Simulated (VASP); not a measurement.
# CaPbF6 (Fm-3m) in VASP: single point with PBEsol

Aim: the single point of CaPbF6 with PBEsol.

All numbers are computed with VASP 6.6.1; they aren't measurements. Logs are shortened: lines on timing, memory, paths and dates and some standing lists are left out, and cuts for length are marked.

### Step 1. The cell of the first run

Symmetry: Fm-3m, No. 225, cubic system. Conventional cell: a = 8.617 Å, b = 8.617 Å, c = 8.617 Å, α = 90.00°, β = 90.00°, γ = 90.00°. Ca (site symmetry m-3m) has 6 F at 2.23 Å within 3.0 Å. Within 2.7 Å of Pb (site symmetry m-3m) lie 6 F at 2.07 Å. F (site symmetry 4mm) has 1 Pb at 2.07 Å and 1 Ca at 2.23 Å within 2.7 Å.

### Step 2. Single point, PBEsol

The input, INCAR:

```
  ALGO = Normal
  EDIFF = 1E-7
  ENCUT = 520
  GGA = PS
  ISIF = 2
  ISMEAR = 0
  LASPH = T
  LCHARG = F
  LREAL = F
  LWAVE = F
  NBANDS = 43
  NELM = 80
  PREC = Accurate
  SIGMA = 0.05
```

The input, KPOINTS:

```
k-points
0
Gamma
  9 9 9
```

The input, POSCAR:

```
CaPbF6
1.0
    0.0000000000      4.3086831443      4.3086831443
    4.3086831443      0.0000000000      4.3086831443
    4.3086831443      4.3086831443      0.0000000000
Ca Pb F
1 1 6
Direct
    0.5000000000      0.5000000000      0.5000000000
    0.0000000000      0.0000000000      0.0000000000
    0.7593494692      0.2406505308      0.2406505308
    0.2406505308      0.7593494692      0.2406505308
    0.2406505308      0.7593494692      0.7593494692
    0.7593494692      0.2406505308      0.7593494692
    0.2406505308      0.2406505308      0.7593494692
    0.7593494692      0.7593494692      0.2406505308
```

Potentials or basis: VASP PAW PBE potentials, release 64 (Ca_sv, Pb_d, F).

Run with:

```bash
$ cat potpaw_PBE.64/Ca_sv/POTCAR potpaw_PBE.64/Pb_d/POTCAR potpaw_PBE.64/F/POTCAR > POTCAR
$ mpirun -np 1 vasp_std > vasp.out
```

OUTCAR:

```text
EDIFF = 1E-7
   ENCUT = 520
   GGA = PS
   ISIF = 2
   ISMEAR = 0
   LASPH = T
   LREAL = F
   NELM = 80
   PREC = Accurate

 ion  position               nearest neighbor table
   1  0.500  0.500  0.500-   3 2.23   4 2.23   7 2.23   6 2.23   5 2.23   8 2.23
   2  0.000  0.000  0.000-   5 2.07   6 2.07   8 2.07   4 2.07   7 2.07   3 2.07
   3  0.759  0.241  0.241-   2 2.07   1 2.23
   4  0.241  0.759  0.241-   2 2.07   1 2.23
   5  0.241  0.759  0.759-   2 2.07   1 2.23
   6  0.759  0.241  0.759-   2 2.07   1 2.23
   7  0.241  0.241  0.759-   2 2.07   1 2.23
   8  0.759  0.759  0.241-   2 2.07   1 2.23

  LATTYP: Found a face centered cubic cell.
 ALAT       =     8.6173662886

  Lattice vectors:

 A1 = (   0.0000000000,   4.3086831443,   4.3086831443)
 A2 = (   4.3086831443,   0.0000000000,   4.3086831443)
 A3 = (   4.3086831443,   4.3086831443,   0.0000000000)

Analysis of symmetry for initial positions (statically):
=====================================================================
 Subroutine PRICEL returns:
 Original cell was already a primitive cell.

 Routine SETGRP: Setting up the symmetry group for a
 face centered cubic supercell.

 Subroutine GETGRP returns: Found 48 space group operations
 (whereof 48 operations were pure point group operations)
 out of a pool of 48 trial point group operations.

The static configuration has the point symmetry O_h .

Analysis of symmetry for dynamics (positions and initial velocities):
=====================================================================
 Subroutine PRICEL returns:
 Original cell was already a primitive cell.

 Routine SETGRP: Setting up the symmetry group for a
 face centered cubic supercell.

 Subroutine GETGRP returns: Found 48 space group operations
 (whereof 48 operations were pure point group operations)
 out of a pool of 48 trial point group operations.

The dynamic configuration has the point symmetry O_h .

 Subroutine INISYM returns: Found 48 space group operations
 (whereof 48 operations are pure point group operations),
 and found     1 'primitive' translations

----------------------------------------------------------------------------------------

                                     Primitive cell

  volume of cell :     159.9793

  direct lattice vectors                    reciprocal lattice vectors
     0.000000000  4.308683144  4.308683144    -0.116044736  0.116044736  0.116044736
     4.308683144  0.000000000  4.308683144     0.116044736 -0.116044736  0.116044736
     4.308683144  4.308683144  0.000000000     0.116044736  0.116044736 -0.116044736

  length of vectors
     6.093398139  6.093398139  6.093398139     0.200995380  0.200995380  0.200995380

  position of ions in fractional coordinates (direct lattice)
     0.500000000  0.500000000  0.500000000
     0.000000000  0.000000000  0.000000000
     0.759349469  0.240650531  0.240650531
     0.240650531  0.759349469  0.240650531
     0.240650531  0.759349469  0.759349469
     0.759349469  0.240650531  0.759349469
     0.240650531  0.240650531  0.759349469
     0.759349469  0.759349469  0.240650531

  ion indices of the primitive-cell ions
   primitive index   ion index
                 1           1
                 2           2
                 3           3
                 4           4
                 5           5
                 6           6
                 7           7
                 8           8

----------------------------------------------------------------------------------------

 KPOINTS: k-points

Automatic generation of k-mesh.
 Grid dimensions read from file:
 generate k-points for:    9    9    9

 Generating k-lattice:

  Cartesian coordinates                     Fractional coordinates (reciprocal lattice)
    -0.012893860  0.012893860  0.012893860     0.111111111  0.000000000  0.000000000
     0.012893860 -0.012893860  0.012893860     0.000000000  0.111111111  0.000000000
     0.012893860  0.012893860 -0.012893860     0.000000000  0.000000000  0.111111111

  Length of vectors
     0.022332820  0.022332820  0.022332820

  Shift w.r.t. Gamma in fractional coordinates (k-lattice)
     0.000000000  0.000000000  0.000000000

 Subroutine IBZKPT returns following result:
 ===========================================

 Found     35 irreducible k-points:

 Following reciprocal coordinates:
            Coordinates               Weight
  0.000000  0.000000  0.000000      1.000000
  0.111111  0.000000  0.000000      8.000000
  0.222222  0.000000  0.000000      8.000000
  0.333333  0.000000  0.000000      8.000000
  0.444444  0.000000  0.000000      8.000000
  0.111111  0.111111  0.000000      6.000000
[... 16 lines left out ...]
 -0.333333  0.333333  0.000000     12.000000
  0.444444  0.444444  0.000000      6.000000
 [... further k-points ...]
   k-points           NKPTS =     35   k-points in BZ     NKDIM =     35   number of bands    NBANDS=     43
   number of dos      NEDOS =    301   number of ions     NIONS =      8
   total plane-waves  NPLWV = 110592
   dimension x,y,z NGX =    48 NGY =   48 NGZ =   48
   dimension x,y,z NGXF=    96 NGYF=   96 NGZF=   96
   ions per type =               1   1   6
   NGX,Y,Z   is equivalent  to a cutoff of  13.10, 13.10, 13.10 a.u.
   NGXF,Y,Z  is equivalent  to a cutoff of  26.19, 26.19, 26.19 a.u.
 SYSTEM =  unknown system
   PREC   = accura    normal or accurate (medium, high low for compatibility)
   ISTART =      0    job   : 0-new  1-cont  2-samecut
   ICHARG =      2    charge: 1-file 2-atom 10-const
   ISPIN  =      1    spin polarized calculation?
   LNONCOLLINEAR =      F non collinear calculations
   LSORBIT =      F    spin-orbit coupling
   LASPH  =      T    aspherical Exc in radial PAW
   ENCUT  =  520.0 eV  38.22 Ry    6.18 a.u.  11.33 11.33 11.33*2*pi/ulx,y,z
   NELM   =     80;   NELMIN=  2; NELMDL= -5     # of ELM steps
   EDIFF  = 0.1E-06   stopping-criterion for ELM
   LREAL  =      F    real-space projection
   EDIFFG = 0.1E-05   stopping-criterion for IOM
   NSW    =      0    number of steps for IOM
   IBRION =     -1    ionic relax: 0-MD 1-quasi-New 2-CG
   NFREE  =      0    steps in history (QN), initial steepest desc. (CG)
   ISIF   =      2    stress and relaxation
   ISYM   =      2    0-nonsym 1-usesym 2-fastsym
   POTIM  = 0.5000    time-step for ionic-motion
   TEBEG  =    0.0;   TEEND  =   0.0 temperature during run
   PSTRESS=    0.0 pullay stress
   NELECT =      66.0000    total number of electrons
   NUPDOWN=      -1.0000    fix difference up-down
   EMIN   =  10.00;   EMAX   =-10.00  energy-range for DOS
   EFERMI =   0.00;   METHOD = LEGACY
   ISMEAR =     0;   SIGMA  =   0.05  broadening in eV -4-tet -1-fermi 0-gaus
   EFERMI_NEDOS =   21; number of points for ismear=-14 and -15
   IALGO  =     38    algorithm
   IMIX   =      4    mixing-type and parameters
     AMIX     =   0.40;   BMIX     =  1.00
     AMIX_MAG =   1.60;   BMIX_MAG =  1.00
  volume/ion in A,a.u.               =      20.00       134.95
  Fermi-wavevector in a.u.,A,eV,Ry     =   1.218713  2.303034 20.208221  1.485262
  Thomas-Fermi vector in A             =   2.353990
   LORBIT       =      0    0 simple, 1 ext, 2 COOP (PROOUT), +10 PAW based schemes
   GGA     = PS    functional components
   LHFCALC =     F    Hartree Fock is set to
   AEXX    =    0.0000 exact exchange contribution
   IVDW    =     0    specifies the selected vdW correction
   LEPSILON=     F    determine dielectric tensor
   LRPA    =     F    only Hartree local field effects (RPA)
 non-spin polarized calculation
 Gauss-broadening in eV      SIGMA  =   0.05
  energy-cutoff  :      520.00
  volume of cell :      159.98
 maximum number of plane-waves:      4330
 NGX is ok and might be reduce to    48
   NGX = 23   NGY = 23   NGZ = 23

 number of electron      65.9999964 magnetization

 Free energy of the ion-electron system (eV)
  ---------------------------------------------------
  ext. energy  EPLUGINS =         0.00000000
  ---------------------------------------------------
  free energy    TOTEN  =       -39.27565435 eV

  energy without entropy =      -39.27565435  energy(sigma->0) =      -39.27565435

 E-fermi :  -3.4664     XC(G=0):  -7.5690

 val. band max:       -3.7370603534   @ k =   0.0000   0.0000   0.0000
 cond. band min:      -0.0807138655   @ k =   0.0000   0.0000   0.0000
 fundamental gap:      3.6563464879
 Fermi energy:        -3.4663975636

 k-point     1 :       0.0000    0.0000    0.0000
  band No.  band energies     occupation
      1     -39.2017      2.00000
      2     -23.7375      2.00000
      3     -23.5555      2.00000
      4     -23.5555      2.00000
      5     -23.4906      2.00000
      6     -23.4906      2.00000
[... 35 lines left out ...]
     42       7.8876      0.00000
     43       7.8880      0.00000

 k-point     2 :       0.1111    0.0000    0.0000
  band No.  band energies     occupation
      1     -39.2017      2.00000
      2     -23.7607      2.00000
      3     -23.6033      2.00000
      4     -23.6033      2.00000
      5     -23.4635      2.00000
      6     -23.4391      2.00000
[... 35 lines left out ...]
     42       8.0196      0.00000
     43       8.0502      0.00000

 k-point     3 :       0.2222    0.0000    0.0000
  band No.  band energies     occupation
      1     -39.2017      2.00000
      2     -23.8056      2.00000
      3     -23.6616      2.00000
      4     -23.6616      2.00000
      5     -23.4075      2.00000
      6     -23.3700      2.00000
[... 35 lines left out ...]
     42       8.2736      0.00000
     43       8.3001      0.00000

 k-point     4 :       0.3333    0.0000    0.0000
  band No.  band energies     occupation
      1     -39.2017      2.00000
      2     -23.8449      2.00000
      3     -23.7045      2.00000
      4     -23.7045      2.00000
      5     -23.3555      2.00000
      6     -23.3146      2.00000
[... 863 lines left out ...]
     42       8.1128      0.00000
     43       8.1879      0.00000

 k-point    23 :      -0.3333    0.3333    0.0000
  band No.  band energies     occupation
      1     -39.2017      2.00000
      2     -23.8147      2.00000
      3     -23.7046      2.00000
      4     -23.5946      2.00000
      5     -23.4964      2.00000
      6     -23.3431      2.00000
[... 35 lines left out ...]
     42       8.0913      0.00000
     43       8.4006      0.00000

 k-point    24 :       0.4444    0.4444    0.0000
  band No.  band energies     occupation
      1     -39.2017      2.00000
      2     -23.7142      2.00000
      3     -23.6102      2.00000
      4     -23.5536      2.00000
      5     -23.4944      2.00000
      6     -23.4944      2.00000
[... 35 lines left out ...]
     42       7.9623      0.00000
     43       8.1953      0.00000

 [... further k-points ...]

------------------------ aborting loop because EDIFF is reached ----------------------------------------

  FORCE on cell =-STRESS in cart. coord.  units (eV):
  Direction    XX          YY          ZZ          XY          YZ          ZX
  --------------------------------------------------------------------------------------
  -------------------------------------------------------------------------------------
  Total        0.1647662      0.1647662      0.1647662     -0.0000000      0.0000000     -0.0000000
  in kB        1.6501177      1.6501177      1.6501177     -0.0000000      0.0000000     -0.0000000
  external PRESSURE =       1.6501177 kB  Pullay stress =       0.0000000 kB

 VOLUME and BASIS-vectors are now :
 -----------------------------------------------------------------------------
  energy-cutoff  :      520.00
  volume of cell :      159.98
      direct lattice vectors                 reciprocal lattice vectors
     0.000000000  4.308683144  4.308683144    -0.116044736  0.116044736  0.116044736
     4.308683144  0.000000000  4.308683144     0.116044736 -0.116044736  0.116044736
     4.308683144  4.308683144  0.000000000     0.116044736  0.116044736 -0.116044736

 POSITION                                       TOTAL-FORCE (eV/Angst)
 -----------------------------------------------------------------------------------
      4.30868      4.30868      4.30868        -0.000000     -0.000000      0.000000
      0.00000      0.00000      0.00000        -0.000000      0.000000      0.000000
      2.07377      4.30868      4.30868         0.022334      0.000000      0.000000
      4.30868      2.07377      4.30868        -0.000000      0.022334      0.000000
      6.54359      4.30868      4.30868        -0.022334      0.000000      0.000000
      4.30868      6.54359      4.30868        -0.000000     -0.022334      0.000000
      4.30868      4.30868      2.07377        -0.000000      0.000000      0.022334
      4.30868      4.30868      6.54359        -0.000000      0.000000     -0.022334
 -----------------------------------------------------------------------------------
    total drift:                               -0.000000     -0.000000     -0.000000

  FREE ENERGIE OF THE ION-ELECTRON SYSTEM (eV)
  ---------------------------------------------------
  free  energy   TOTEN  =       -39.2756543478 eV

  energy  without entropy=      -39.2756543478  energy(sigma->0) =      -39.27565435
```

It took 14 min on 1 thread of Intel Xeon 8259CL, shared host; peak memory 0.42 GiB.

Results:

```yaml
Free_energy: -39.2757 eV
Pressure: 0.2 GPa
Largest_force: 0.022 eV/Å
Band_gap_on_the_k_mesh: 3.66 eV
```

Forces in eV/Å, atoms in the order of the input:
```
Ca   0.000  0.000  0.000
Pb   0.000  0.000  0.000
F    0.022  0.000  0.000
F    0.000  0.022  0.000
F   -0.022  0.000  0.000
F    0.000 -0.022  0.000
F    0.000  0.000  0.022
F    0.000  0.000 -0.022
```

Caveat: the PAW data sets were made with another functional, which shifts forces and pressure a little; spin-orbit coupling is left out, which moves the levels of the heavy elements; an odd mesh through Γ misses points on the zone boundary, where band edges can lie.
